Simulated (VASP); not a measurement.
Cost and result of VASP (PAW) for the bulk modulus of W (bcc). Static lattice, third-order Birch-Murnaghan fit over five volumes. The cost counts the five points of the equation of state, all on the same mesh and cut-off. With PBE it took about 80 core-seconds. Costs are core time on shared hosts, one run each; read them as rough ratios.

Measured: 312 GPa at 0 K (as given by Vázquez-Parga, Fernández-Martínez, Viñes, J. Chem. Theory Comput. (2023), doi:10.1021/acs.jctc.3c00612, Supporting …; zero-point energy and finite temperature contributions removed).

| level | k-mesh | cut-off (eV) | bulk modulus (GPa) | error (%) | cost over PBE |
|---|---|---|---|---|---|
| AM05 | 16×16×16 | 520 | 328 | +5.0 | within a factor of 2 |
| PBE-D4 | 16×16×16 | 520 | 321 | +2.9 | within a factor of 2 |
| RPBE | 16×16×16 | 520 | 289 | -7.4 | within a factor of 2 |
| PBE | 16×16×16 | 520 | 302 | -3.3 | reference |
| revTPSS | 16×16×16 | 520 | 324 | +3.7 | about 5 times |
| r2SCAN+rVV10 | 16×16×16 | 520 | 316 | +1.3 | about 6 times |
| r2SCAN | 16×16×16 | 520 | 312 | -0.3 | about 7 times |
| SCAN | 16×16×16 | 520 | 330 | +5.7 | about 10 times |

Within 3 % of the measurement lie PBE-D4, r2SCAN+rVV10, r2SCAN; the cheapest of them is PBE-D4, within a factor of 2 against PBE.

Left out are levels that failed or ran on another kind of processor; at most nine are shown.

The compound is W in the bcc structure.
